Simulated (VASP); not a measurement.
# YbB2Ru3 (P6/mmm) in VASP: single point with PBEsol

Aim: the single point of YbB2Ru3 with PBEsol.

Program: VASP 6.6.1. These are calculated values, not measurements. Logs are shortened: lines on timing, memory, paths and dates and some standing lists are left out, and cuts for length are marked.

## Step 1: The cell of the first run

Symmetry: P6/mmm, No. 191, hexagonal system. The conventional cell has a = 5.460 Å, b = 5.460 Å, c = 2.962 Å, α = 90.00°, β = 90.00°, γ = 120.00°. Yb (site symmetry 6/mmm) has 2 Yb at 2.96 Å and 12 Ru at 3.11 Å and 6 B at 3.15 Å within 3.9 Å. B (site symmetry -6m2) has 6 Ru at 2.16 Å and 2 B at 2.96 Å within 3.0 Å. Ru (site symmetry mmm) has 4 B at 2.16 Å and 6 Ru at 2.73 to 2.96 Å and 4 Yb at 3.11 Å within 3.2 Å.

## Step 2: Single point, PBEsol

INCAR reads:

```
SYSTEM = YbB2Ru3
  ALGO = Fast
  EDIFF = 1E-6
  ENCUT = 520
  GGA = PS
  ISIF = 2
  ISMEAR = 0
  LASPH = .True.
  LCHARG = .True.
  LELF = .True.
  LREAL = .False.
  LVHAR = .True.
  LWAVE = .False.
  NBANDS = 45
  NELM = 80
  PREC = Accurate
  SIGMA = 0.05
```

KPOINTS reads:

```
k-points
0
Gamma
  9 9 10
  0 0 0
```

POSCAR reads:

```
YbB2Ru3
1.0
    5.4595666066      0.0000000029      0.0000000000
   -2.7297833058      4.7281233735      0.0000000000
    0.0000000000      0.0000000000      2.9624621731
Yb B Ru
1 2 3
Direct
    0.0000000000      0.0000000000      0.0000000000
    0.3333333333      0.6666666667      0.0000000000
    0.6666666667      0.3333333333      0.0000000000
    0.5000000000      0.0000000000      0.5000000000
    0.5000000000      0.5000000000      0.5000000000
    0.0000000000      0.5000000000      0.5000000000
```

Potentials or basis: VASP PAW PBE potentials, release 64 (Yb, B, Ru_pv).

Run with:

```sh
$ cat potpaw_PBE.64/Yb/POTCAR potpaw_PBE.64/B/POTCAR potpaw_PBE.64/Ru_pv/POTCAR > POTCAR
$ mpirun -np 1 vasp_std > vasp.out
```

OUTCAR:

```text
SYSTEM = YbB2Ru3
   EDIFF = 1E-6
   ENCUT = 520
   GGA = PS
   ISIF = 2
   ISMEAR = 0
   LASPH = .True.
   LREAL = .False.
   NELM = 80
   PREC = Accurate

 ion  position               nearest neighbor table
   1  0.000  0.000  0.000-   6 3.11   6 3.11   6 3.11   6 3.11   5 3.11   5 3.11   5 3.11   5 3.11
                             4 3.11   4 3.11   4 3.11   4 3.11
   2  0.333  0.667  0.000-   4 2.16   4 2.16   6 2.16   6 2.16   5 2.16   5 2.16
   3  0.667  0.333  0.000-   4 2.16   4 2.16   6 2.16   6 2.16   5 2.16   5 2.16
   4  0.500  0.000  0.500-   2 2.16   3 2.16   2 2.16   3 2.16   5 2.73   5 2.73   6 2.73   6 2.73
                             1 3.11   1 3.11   1 3.11   1 3.11
   5  0.500  0.500  0.500-   2 2.16   3 2.16   2 2.16   3 2.16   4 2.73   4 2.73   6 2.73   6 2.73
                             1 3.11   1 3.11   1 3.11   1 3.11
   6  0.000  0.500  0.500-   2 2.16   3 2.16   2 2.16   3 2.16   4 2.73   4 2.73   5 2.73   5 2.73
                             1 3.11   1 3.11   1 3.11   1 3.11

  LATTYP: Found a hexagonal cell.
 ALAT       =     5.4595666066
 C/A-ratio  =     0.5426185605

  Lattice vectors:

 A1 = (   5.4595666066,   0.0000000029,   0.0000000000)
 A2 = (  -2.7297833058,   4.7281233735,   0.0000000000)
 A3 = (   0.0000000000,   0.0000000000,   2.9624621731)

Analysis of symmetry for initial positions (statically):
=====================================================================
 Subroutine PRICEL returns:
 Original cell was already a primitive cell.

 Routine SETGRP: Setting up the symmetry group for a
 hexagonal supercell.

 Subroutine GETGRP returns: Found 24 space group operations
 (whereof 24 operations were pure point group operations)
 out of a pool of 24 trial point group operations.

The static configuration has the point symmetry D_6h.

Analysis of symmetry for dynamics (positions and initial velocities):
=====================================================================
 Subroutine PRICEL returns:
 Original cell was already a primitive cell.

 Routine SETGRP: Setting up the symmetry group for a
 hexagonal supercell.

 Subroutine GETGRP returns: Found 24 space group operations
 (whereof 24 operations were pure point group operations)
 out of a pool of 24 trial point group operations.

The dynamic configuration has the point symmetry D_6h.

 Subroutine INISYM returns: Found 24 space group operations
 (whereof 24 operations are pure point group operations),
 and found     1 'primitive' translations

----------------------------------------------------------------------------------------

                                     Primitive cell

  volume of cell :      76.4715

  direct lattice vectors                    reciprocal lattice vectors
     5.459566607  0.000000003  0.000000000     0.183164722  0.105750202  0.000000000
    -2.729783306  4.728123373  0.000000000    -0.000000000  0.211500403  0.000000000
     0.000000000  0.000000000  2.962462173     0.000000000  0.000000000  0.337557053

  length of vectors
     5.459566607  5.459566607  2.962462173     0.211500403  0.211500403  0.337557053

  position of ions in fractional coordinates (direct lattice)
     0.000000000  0.000000000  0.000000000
     0.333333333  0.666666667  0.000000000
     0.666666667  0.333333333  0.000000000
     0.500000000  0.000000000  0.500000000
     0.500000000  0.500000000  0.500000000
     0.000000000  0.500000000  0.500000000

  ion indices of the primitive-cell ions
   primitive index   ion index
                 1           1
                 2           2
                 3           3
                 4           4
                 5           5
                 6           6

----------------------------------------------------------------------------------------

 KPOINTS: k-points

Automatic generation of k-mesh.
 Grid dimensions read from file:
 generate k-points for:    9    9   10

 Generating k-lattice:

  Cartesian coordinates                     Fractional coordinates (reciprocal lattice)
     0.020351636  0.011750022  0.000000000     0.111111111  0.000000000  0.000000000
    -0.000000000  0.023500045  0.000000000     0.000000000  0.111111111  0.000000000
     0.000000000  0.000000000  0.033755705     0.000000000  0.000000000  0.100000000

  Length of vectors
     0.023500045  0.023500045  0.033755705

  Shift w.r.t. Gamma in fractional coordinates (k-lattice)
     0.000000000  0.000000000  0.000000000

 Subroutine IBZKPT returns following result:
 ===========================================

 Found     72 irreducible k-points:

 Following reciprocal coordinates:
            Coordinates               Weight
  0.000000  0.000000  0.000000      1.000000
  0.111111  0.000000  0.000000      6.000000
  0.222222 -0.000000  0.000000      6.000000
  0.333333  0.000000  0.000000      6.000000
  0.444444 -0.000000  0.000000      6.000000
  0.111111  0.111111  0.000000      6.000000
[... 16 lines left out ...]
  0.333333  0.222222  0.100000     24.000000
  0.333333  0.333333  0.100000      4.000000
 [... further k-points ...]
   k-points           NKPTS =     72   k-points in BZ     NKDIM =     72   number of bands    NBANDS=     45
   number of dos      NEDOS =    301   number of ions     NIONS =      6
   total plane-waves  NPLWV =  42336
   dimension x,y,z NGX =    42 NGY =   42 NGZ =   24
   dimension x,y,z NGXF=    84 NGYF=   84 NGZF=   48
   ions per type =               1   2   3
   NGX,Y,Z   is equivalent  to a cutoff of  12.79, 12.79, 13.47 a.u.
   NGXF,Y,Z  is equivalent  to a cutoff of  25.58, 25.58, 26.94 a.u.
 SYSTEM =  YbB2Ru3
   PREC   = accura    normal or accurate (medium, high low for compatibility)
   ISTART =      0    job   : 0-new  1-cont  2-samecut
   ICHARG =      2    charge: 1-file 2-atom 10-const
   ISPIN  =      1    spin polarized calculation?
   LNONCOLLINEAR =      F non collinear calculations
   LSORBIT =      F    spin-orbit coupling
   LASPH  =      T    aspherical Exc in radial PAW
   ENCUT  =  520.0 eV  38.22 Ry    6.18 a.u.  10.15 10.15  5.51*2*pi/ulx,y,z
   NELM   =     80;   NELMIN=  2; NELMDL= -5     # of ELM steps
   EDIFF  = 0.1E-05   stopping-criterion for ELM
   LREAL  =      F    real-space projection
   EDIFFG = 0.1E-04   stopping-criterion for IOM
   NSW    =      0    number of steps for IOM
   IBRION =     -1    ionic relax: 0-MD 1-quasi-New 2-CG
   NFREE  =      0    steps in history (QN), initial steepest desc. (CG)
   ISIF   =      2    stress and relaxation
   ISYM   =      2    0-nonsym 1-usesym 2-fastsym
   POTIM  = 0.5000    time-step for ionic-motion
   TEBEG  =    0.0;   TEEND  =   0.0 temperature during run
   PSTRESS=    0.0 pullay stress
   NELECT =      72.0000    total number of electrons
   NUPDOWN=      -1.0000    fix difference up-down
   EMIN   =  10.00;   EMAX   =-10.00  energy-range for DOS
   EFERMI =   0.00;   METHOD = LEGACY
   ISMEAR =     0;   SIGMA  =   0.05  broadening in eV -4-tet -1-fermi 0-gaus
   EFERMI_NEDOS =   21; number of points for ismear=-14 and -15
   IALGO  =     68    algorithm
   IMIX   =      4    mixing-type and parameters
     AMIX     =   0.40;   BMIX     =  1.00
     AMIX_MAG =   1.60;   BMIX_MAG =  1.00
  volume/ion in A,a.u.               =      12.75        86.01
  Fermi-wavevector in a.u.,A,eV,Ry     =   1.604547  3.032154 35.029160  2.574571
  Thomas-Fermi vector in A             =   2.701034
   LORBIT       =      0    0 simple, 1 ext, 2 COOP (PROOUT), +10 PAW based schemes
   GGA     = PS    functional components
   LHFCALC =     F    Hartree Fock is set to
   AEXX    =    0.0000 exact exchange contribution
   IVDW    =     0    specifies the selected vdW correction
   LEPSILON=     F    determine dielectric tensor
   LRPA    =     F    only Hartree local field effects (RPA)
 non-spin polarized calculation
 RMM-DIIS sequential band-by-band and
 Gauss-broadening in eV      SIGMA  =   0.05
  energy-cutoff  :      520.00
  volume of cell :       76.47
 maximum number of plane-waves:      2088
 NGX is ok and might be reduce to    42
   NGX = 21   NGY = 21   NGZ = 11

 number of electron      72.0000004 magnetization

 Free energy of the ion-electron system (eV)
  ---------------------------------------------------
  ext. energy  EPLUGINS =         0.00000000
  ---------------------------------------------------
  free energy    TOTEN  =       -50.72418703 eV

  energy without entropy =      -50.71319092  energy(sigma->0) =      -50.71868898

 E-fermi :   8.3905     XC(G=0): -13.2427

 val. band max:        8.3897201507   @ k =   0.0000   0.0000   0.3000
 cond. band min:       8.3953493990   @ k =   0.3333   0.1111   0.1000
 fundamental gap:      0.0056292483
 Fermi energy:         8.3904875022

 k-point     1 :       0.0000    0.0000    0.0000
  band No.  band energies     occupation
      1     -42.7102      2.00000
      2     -34.5587      2.00000
      3     -34.0513      2.00000
      4     -34.0513      2.00000
      5     -33.9168      2.00000
      6     -33.8334      2.00000
[... 37 lines left out ...]
     44      14.6913      0.00000
     45      14.6943      0.00000

 k-point     2 :       0.1111    0.0000    0.0000
  band No.  band energies     occupation
      1     -42.7103      2.00000
      2     -34.5432      2.00000
      3     -34.0582      2.00000
      4     -34.0442      2.00000
      5     -33.9146      2.00000
      6     -33.8356      2.00000
[... 37 lines left out ...]
     44      14.4339      0.00000
     45      14.5747      0.00000

 k-point     3 :       0.2222   -0.0000    0.0000
  band No.  band energies     occupation
      1     -42.7105      2.00000
      2     -34.4999      2.00000
      3     -34.0800      2.00000
      4     -34.0253      2.00000
      5     -33.9083      2.00000
      6     -33.8420      2.00000
[... 37 lines left out ...]
     44      13.9010      0.00000
     45      14.2835      0.00000

 k-point     4 :       0.3333    0.0000    0.0000
  band No.  band energies     occupation
      1     -42.7107      2.00000
      2     -34.4392      2.00000
      3     -34.1170      2.00000
      4     -34.0015      2.00000
      5     -33.8992      2.00000
      6     -33.8511      2.00000
[... 901 lines left out ...]
     44      13.7487      0.00000
     45      13.7894      0.00000

 k-point    23 :       0.3333    0.2222    0.1000
  band No.  band energies     occupation
      1     -42.7019      2.00000
      2     -34.3380      2.00000
      3     -34.2037      2.00000
      4     -33.9636      2.00000
      5     -33.9076      2.00000
      6     -33.8882      2.00000
[... 37 lines left out ...]
     44      13.5421      0.00000
     45      14.1723      0.00000

 k-point    24 :       0.3333    0.3333    0.1000
  band No.  band energies     occupation
      1     -42.7019      2.00000
      2     -34.2710      2.00000
      3     -34.2710      2.00000
      4     -33.9554      2.00000
      5     -33.8979      2.00000
      6     -33.8979      2.00000
[... 37 lines left out ...]
     44      13.1052      0.00000
     45      14.6601      0.00000

 [... further k-points ...]
[... 5 lines left out ...]
  --------------------------------------------------------------------------------------
  -------------------------------------------------------------------------------------
  Total        0.0119777      0.0119777      0.0260329      0.0000000      0.0000000      0.0000000
  in kB        0.2509476      0.2509476      0.5454221      0.0000000      0.0000000      0.0000000
  external PRESSURE =       0.3491058 kB  Pullay stress =       0.0000000 kB

 VOLUME and BASIS-vectors are now :
 -----------------------------------------------------------------------------
  energy-cutoff  :      520.00
  volume of cell :       76.47
      direct lattice vectors                 reciprocal lattice vectors
     5.459566607  0.000000003  0.000000000     0.183164722  0.105750202  0.000000000
    -2.729783306  4.728123373  0.000000000    -0.000000000  0.211500403  0.000000000
     0.000000000  0.000000000  2.962462173     0.000000000  0.000000000  0.337557053

 POSITION                                       TOTAL-FORCE (eV/Angst)
 -----------------------------------------------------------------------------------
      0.00000      0.00000      0.00000        -0.000000     -0.000000     -0.000000
     -0.00000      3.15208      0.00000         0.000000     -0.000000     -0.000000
      2.72978      1.57604      0.00000        -0.000000      0.000000      0.000000
      2.72978      0.00000      1.48123        -0.000000     -0.000000     -0.000000
      1.36489      2.36406      1.48123        -0.000000     -0.000000     -0.000000
     -1.36489      2.36406      1.48123        -0.000000     -0.000000     -0.000000
 -----------------------------------------------------------------------------------
    total drift:                                0.000000     -0.000000     -0.000000

  FREE ENERGIE OF THE ION-ELECTRON SYSTEM (eV)
  ---------------------------------------------------
  free  energy   TOTEN  =       -50.7241870290 eV

  energy  without entropy=      -50.7131909221  energy(sigma->0) =      -50.71868898
```

Wall time 11 min (1 thread of Intel Xeon 6975P-C (Granite Rapids), shared host); peak memory 0.39 GiB.

Results:

```
Free energy            : -50.7242 eV
Pressure               : 0.0 GPa
Band gap on the k mesh : zero (bands 36 and 37 overlap by 1.65 eV)
```

Caveat: the PAW data sets were made with another functional, which shifts forces and pressure a little; spin-orbit coupling is left out, which moves the levels of the heavy elements. Spin polarisation is off, so any magnetic state and its effect on volume and gap are missing.
